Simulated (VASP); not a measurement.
# Tl4Zn in VASP: single point with PBEsol

Aim: the single point of Tl4Zn with PBEsol.

Program: VASP 6.6.1. These are calculated values, not measurements. Logs are shortened: lines on timing, memory, paths and dates and some standing lists are left out, and cuts for length are marked.

### 1 The cell of the first run

The cell holds a slab with vacuum, 5 atoms: a = 3.851 Å, b = 3.851 Å, c = 24.776 Å, α = 90.00°, β = 90.00°, γ = 90.00°.

### 2 Single point, PBEsol

The input, INCAR:

```
PREC = Accurate ; ENCUT = 520
EDIFF = 1E-6 ; ISMEAR = 0
SIGMA = 0.1 ; LREAL = F
LASPH = T ; NELM = 60
ALGO = Normal ; ISIF = 2
LWAVE = F ; LCHARG = T
LDIPOL = T ; IDIPOL = 3
DIPOL = 0.5 0.5 0.495 ; GGA = PS
LELF = T ; LVHAR = T
LVACPOTAV = T ; NBANDS = 40
```

The input, KPOINTS:

```
Automatic mesh
0
Gamma
  8 8 1
```

The input, POSCAR:

```
Tl4Zn
1.0
    3.8507104494      0.0000000000      0.0000000000
    0.0000000000      3.8507104494      0.0000000000
    0.0000000000      0.0000000000     24.7760656742
Tl Zn
4 1
Direct
    0.5000000000      0.5000000000      0.3430730331
    0.0000000000      0.0000000000      0.4207833222
    0.5000000000      0.5000000000      0.4980799331
    0.0000000000      0.0000000000      0.5703417946
    0.2500000000      0.5000000000      0.6418906641
```

Potentials or basis: VASP PAW PBE potentials, release 64 (Tl_d, Zn).

Started as:

```sh
> cat potpaw_PBE.64/Tl_d/POTCAR potpaw_PBE.64/Zn/POTCAR > POTCAR
> mpirun -np 1 vasp_std > vasp.out
```

OUTCAR:

```text
PREC = Accurate
   ENCUT = 520
   EDIFF = 1E-6
   ISMEAR = 0
   LREAL = F
   LASPH = T
   NELM = 60
   ISIF = 2
   GGA = PS

 ion  position               nearest neighbor table
   1  0.500  0.500  0.343-   2 3.33   2 3.33   2 3.33   2 3.33   3 3.84
   2  0.000  0.000  0.421-   3 3.33   3 3.33   3 3.33   3 3.33   1 3.33   1 3.33   1 3.33   1 3.33
                             4 3.71
   3  0.500  0.500  0.498-   4 3.26   4 3.26   4 3.26   4 3.26   2 3.33   2 3.33   2 3.33   2 3.33
                             1 3.84
   4  0.000  0.000  0.570-   5 2.79   5 2.79   3 3.26   3 3.26   3 3.26   3 3.26   2 3.71
   5  0.250  0.500  0.642-   4 2.79   4 2.79

  LATTYP: Found a simple tetragonal cell.
 ALAT       =     3.8507104494
 C/A-ratio  =     6.4341544242

  Lattice vectors:

 A1 = (   3.8507104494,   0.0000000000,   0.0000000000)
 A2 = (   0.0000000000,   3.8507104494,   0.0000000000)
 A3 = (   0.0000000000,   0.0000000000,  24.7760656742)

Analysis of symmetry for initial positions (statically):
=====================================================================
 Subroutine PRICEL returns:
 Original cell was already a primitive cell.

 Routine SETGRP: Setting up the symmetry group for a
 simple tetragonal supercell.

 Subroutine GETGRP returns: Found  2 space group operations
 (whereof  2 operations were pure point group operations)
 out of a pool of 16 trial point group operations.

The static configuration has the point symmetry C_1h.

Analysis of symmetry for dynamics (positions and initial velocities):
=====================================================================
 Subroutine PRICEL returns:
 Original cell was already a primitive cell.

 Routine SETGRP: Setting up the symmetry group for a
 simple tetragonal supercell.

 Subroutine GETGRP returns: Found  2 space group operations
 (whereof  2 operations were pure point group operations)
 out of a pool of 16 trial point group operations.

The dynamic configuration has the point symmetry C_1h.

 Subroutine INISYM returns: Found  2 space group operations
 (whereof  2 operations are pure point group operations),
 and found     1 'primitive' translations

----------------------------------------------------------------------------------------

                                     Primitive cell

  volume of cell :     367.3788

  direct lattice vectors                    reciprocal lattice vectors
     3.850710449  0.000000000  0.000000000     0.259692338  0.000000000  0.000000000
     0.000000000  3.850710449  0.000000000     0.000000000  0.259692338  0.000000000
     0.000000000  0.000000000 24.776065674     0.000000000  0.000000000  0.040361533

  length of vectors
     3.850710449  3.850710449 24.776065674     0.259692338  0.259692338  0.040361533

  position of ions in fractional coordinates (direct lattice)
     0.500000000  0.500000000  0.343073033
     0.000000000  0.000000000  0.420783322
     0.500000000  0.500000000  0.498079933
     0.000000000  0.000000000  0.570341795
     0.250000000  0.500000000  0.641890664

  ion indices of the primitive-cell ions
   primitive index   ion index
                 1           1
                 2           2
                 3           3
                 4           4
                 5           5

----------------------------------------------------------------------------------------

 KPOINTS: Automatic mesh

Automatic generation of k-mesh.
 Grid dimensions read from file:
 generate k-points for:    8    8    1

 Generating k-lattice:

  Cartesian coordinates                     Fractional coordinates (reciprocal lattice)
     0.032461542  0.000000000  0.000000000     0.125000000  0.000000000  0.000000000
     0.000000000  0.032461542  0.000000000     0.000000000  0.125000000  0.000000000
     0.000000000  0.000000000  0.040361533     0.000000000  0.000000000  1.000000000

  Length of vectors
     0.032461542  0.032461542  0.040361533

  Shift w.r.t. Gamma in fractional coordinates (k-lattice)
     0.000000000  0.000000000  0.000000000

 Subroutine IBZKPT returns following result:
 ===========================================

 Found     25 irreducible k-points:

 Following reciprocal coordinates:
            Coordinates               Weight
  0.000000  0.000000  0.000000      1.000000
  0.125000  0.000000  0.000000      2.000000
  0.000000  0.125000  0.000000      2.000000
  0.250000  0.000000  0.000000      2.000000
  0.000000  0.250000  0.000000      2.000000
  0.375000  0.000000  0.000000      2.000000
[... 16 lines left out ...]
  0.500000  0.375000  0.000000      2.000000
 -0.375000  0.500000  0.000000      2.000000
   k-points           NKPTS =     25   k-points in BZ     NKDIM =     25   number of bands    NBANDS=     40
   number of dos      NEDOS =    301   number of ions     NIONS =      5
   total plane-waves  NPLWV = 172800
   dimension x,y,z NGX =    30 NGY =   30 NGZ =  192
   dimension x,y,z NGXF=    60 NGYF=   60 NGZF=  384
   ions per type =               4   1
   NGX,Y,Z   is equivalent  to a cutoff of  12.95, 12.95, 12.88 a.u.
   NGXF,Y,Z  is equivalent  to a cutoff of  25.90, 25.90, 25.77 a.u.
 SYSTEM =  unknown system
   PREC   = accura    normal or accurate (medium, high low for compatibility)
   ISTART =      0    job   : 0-new  1-cont  2-samecut
   ICHARG =      2    charge: 1-file 2-atom 10-const
   ISPIN  =      1    spin polarized calculation?
   LNONCOLLINEAR =      F non collinear calculations
   LSORBIT =      F    spin-orbit coupling
   LASPH  =      T    aspherical Exc in radial PAW
   ENCUT  =  520.0 eV  38.22 Ry    6.18 a.u.   7.16  7.16 46.07*2*pi/ulx,y,z
   NELM   =     60;   NELMIN=  2; NELMDL= -5     # of ELM steps
   EDIFF  = 0.1E-05   stopping-criterion for ELM
   LREAL  =      F    real-space projection
   EDIFFG = 0.1E-04   stopping-criterion for IOM
   NSW    =      0    number of steps for IOM
   IBRION =     -1    ionic relax: 0-MD 1-quasi-New 2-CG
   NFREE  =      0    steps in history (QN), initial steepest desc. (CG)
   ISIF   =      2    stress and relaxation
   ISYM   =      2    0-nonsym 1-usesym 2-fastsym
   POTIM  = 0.5000    time-step for ionic-motion
   TEBEG  =    0.0;   TEEND  =   0.0 temperature during run
   PSTRESS=    0.0 pullay stress
   NELECT =      64.0000    total number of electrons
   NUPDOWN=      -1.0000    fix difference up-down
   EMIN   =  10.00;   EMAX   =-10.00  energy-range for DOS
   EFERMI =   0.00;   METHOD = LEGACY
   ISMEAR =     0;   SIGMA  =   0.10  broadening in eV -4-tet -1-fermi 0-gaus
   EFERMI_NEDOS =   21; number of points for ismear=-14 and -15
   IALGO  =     38    algorithm
   IMIX   =      4    mixing-type and parameters
     AMIX     =   0.40;   BMIX     =  1.00
     AMIX_MAG =   1.60;   BMIX_MAG =  1.00
  volume/ion in A,a.u.               =      73.48       495.84
  Fermi-wavevector in a.u.,A,eV,Ry     =   0.914317  1.727809 11.374138  0.835976
  Thomas-Fermi vector in A             =   2.038930
   LORBIT       =      0    0 simple, 1 ext, 2 COOP (PROOUT), +10 PAW based schemes
   GGA     = PS    functional components
   LHFCALC =     F    Hartree Fock is set to
   AEXX    =    0.0000 exact exchange contribution
   IVDW    =     0    specifies the selected vdW correction
   LEPSILON=     F    determine dielectric tensor
   LRPA    =     F    only Hartree local field effects (RPA)
 non-spin polarized calculation
 Gauss-broadening in eV      SIGMA  =   0.10
  energy-cutoff  :      520.00
  volume of cell :      367.38
 maximum number of plane-waves:      9956
 NGX is ok and might be reduce to    30
   NGX = 15   NGY = 15   NGZ = 93

 dipolmoment           0.000000      0.000000     -0.002050 electrons x Angstroem

 number of electron      63.9999991 magnetization

 dipolmoment           0.000000      0.000000      0.038972 electrons x Angstroem

 Free energy of the ion-electron system (eV)
  ---------------------------------------------------
  ext. energy  EPLUGINS =         0.00000000
  ---------------------------------------------------
  free energy    TOTEN  =       -10.41752777 eV

  energy without entropy =      -10.39923406  energy(sigma->0) =      -10.40838092

 E-fermi :  -0.3092     XC(G=0):  -4.4561

 val. band max:       -0.3297643008   @ k =   0.2500   0.0000   0.0000
 cond. band min:      -0.3016739608   @ k =   0.2500   0.1250   0.0000
 fundamental gap:      0.0280903400
 Fermi energy:        -0.3091623175

 k-point     1 :       0.0000    0.0000    0.0000
  band No.  band energies     occupation
      1     -12.1069      2.00000
      2     -12.0505      2.00000
      3     -11.9592      2.00000
      4     -11.9206      2.00000
      5     -11.8870      2.00000
      6     -11.8813      2.00000
[... 32 lines left out ...]
     39       3.8465      0.00000
     40       4.1267      0.00000

 k-point     2 :       0.1250    0.0000    0.0000
  band No.  band energies     occupation
      1     -12.0818      2.00000
      2     -12.0178      2.00000
      3     -11.9580      2.00000
      4     -11.9545      2.00000
      5     -11.9112      2.00000
      6     -11.8835      2.00000
[... 32 lines left out ...]
     39       3.8580      0.00000
     40       4.3957      0.00000

 k-point     3 :       0.0000    0.1250    0.0000
  band No.  band energies     occupation
      1     -12.0713      2.00000
      2     -12.0268      2.00000
      3     -11.9571      2.00000
      4     -11.9403      2.00000
      5     -11.9051      2.00000
      6     -11.8943      2.00000
[... 32 lines left out ...]
     39       3.8181      0.00000
     40       4.1544      0.00000

 k-point     4 :       0.2500    0.0000    0.0000
  band No.  band energies     occupation
      1     -12.0468      2.00000
      2     -12.0158      2.00000
      3     -11.9759      2.00000
      4     -11.9640      2.00000
      5     -11.9134      2.00000
      6     -11.9100      2.00000
[... 32 lines left out ...]
     39       3.9917      0.00000
     40       4.3482      0.00000
[... 772 lines left out ...]
     39       2.9701      0.00000
     40       3.5741      0.00000

 k-point    23 :       0.5000    0.3750    0.0000
  band No.  band energies     occupation
      1     -12.0774      2.00000
      2     -12.0460      2.00000
      3     -12.0261      2.00000
      4     -11.9956      2.00000
      5     -11.9493      2.00000
      6     -11.9268      2.00000
[... 32 lines left out ...]
     39       2.5906      0.00000
     40       3.2209      0.00000

 k-point    24 :      -0.3750    0.5000    0.0000
  band No.  band energies     occupation
      1     -12.0767      2.00000
      2     -12.0390      2.00000
      3     -12.0281      2.00000
      4     -12.0051      2.00000
      5     -11.9477      2.00000
      6     -11.9181      2.00000
[... 32 lines left out ...]
     39       2.6793      0.00000
     40       3.0302      0.00000

 [... further k-points ...]

------------------------ aborting loop because EDIFF is reached ----------------------------------------

  FORCE on cell =-STRESS in cart. coord.  units (eV):
  Direction    XX          YY          ZZ          XY          YZ          ZX
  --------------------------------------------------------------------------------------
  -------------------------------------------------------------------------------------
  Total       -1.1812480     -0.3233828     -0.2569583      0.0000000      0.0000000      0.5528577
  in kB       -5.1515461     -1.4103062     -1.1206222      0.0000000      0.0000000      2.4110705
  external PRESSURE =      -2.5608248 kB  Pullay stress =       0.0000000 kB

 VOLUME and BASIS-vectors are now :
 -----------------------------------------------------------------------------
  energy-cutoff  :      520.00
  volume of cell :      367.38
      direct lattice vectors                 reciprocal lattice vectors
     3.850710449  0.000000000  0.000000000     0.259692338  0.000000000  0.000000000
     0.000000000  3.850710449  0.000000000     0.000000000  0.259692338  0.000000000
     0.000000000  0.000000000 24.776065674     0.000000000  0.000000000  0.040361533

 POSITION                                       TOTAL-FORCE (eV/Angst)
 -----------------------------------------------------------------------------------
      1.92536      1.92536      8.50000        -0.087558      0.000000      0.227292
      0.00000      0.00000     10.42536         0.067119      0.000000     -0.191446
      1.92536      1.92536     12.34046         0.052094      0.000000     -0.203730
      0.00000      0.00000     14.13083        -0.258532      0.000000      0.161528
      0.96268      1.92536     15.90353         0.226877      0.000000      0.006357
 -----------------------------------------------------------------------------------
    total drift:                               -0.000039      0.000000      0.000225

  FREE ENERGIE OF THE ION-ELECTRON SYSTEM (eV)
  ---------------------------------------------------
  free  energy   TOTEN  =       -10.4175277718 eV

  energy  without entropy=      -10.3992340649  energy(sigma->0) =      -10.40838092

 vacuum level on the upper side and lower side of the slab         3.683         3.208
```

Run time: 5.6 min. Hardware: 1 thread of Intel Xeon 6975P-C (Granite Rapids), shared host; peak memory 0.61 GiB.

Results:

* Free energy: -10.4175 eV
* Largest force: 0.305 eV/Å
* Band gap on the k mesh: zero (bands 32 and 33 overlap by 2.47 eV)

Forces on the atoms (eV/Å):
```
Tl  -0.088  0.000  0.227
Tl   0.067  0.000 -0.191
Tl   0.052  0.000 -0.204
Tl  -0.259  0.000  0.162
Zn   0.227  0.000  0.006
```

Levels at points of the mesh, in eV from the Fermi level:
```tsv
k point	band 29	band 30	band 31	band 32	band 33	band 34	band 35	band 36
(0.00, 0.00, 0.00)	-3.93	-1.68	1.09	1.79	1.79	2.10	3.01	3.25
(0.50, 0.00, 0.00)	-5.57	-2.91	-1.95	-0.72	0.26	1.56	2.62	4.12
(0.00, 0.50, 0.00)	-5.54	-3.30	-1.97	-0.86	0.26	1.37	2.84	3.93
(0.50, 0.50, 0.00)	-4.40	-2.79	-2.27	-1.52	-0.68	-0.09	0.89	1.18
```

Caveat: the PAW data sets were made with another functional, which shifts forces and pressure a little; spin-orbit coupling is left out, which moves the levels of the heavy elements.

The gap in the log of VASP goes by the Fermi energy; the results here count the filled bands.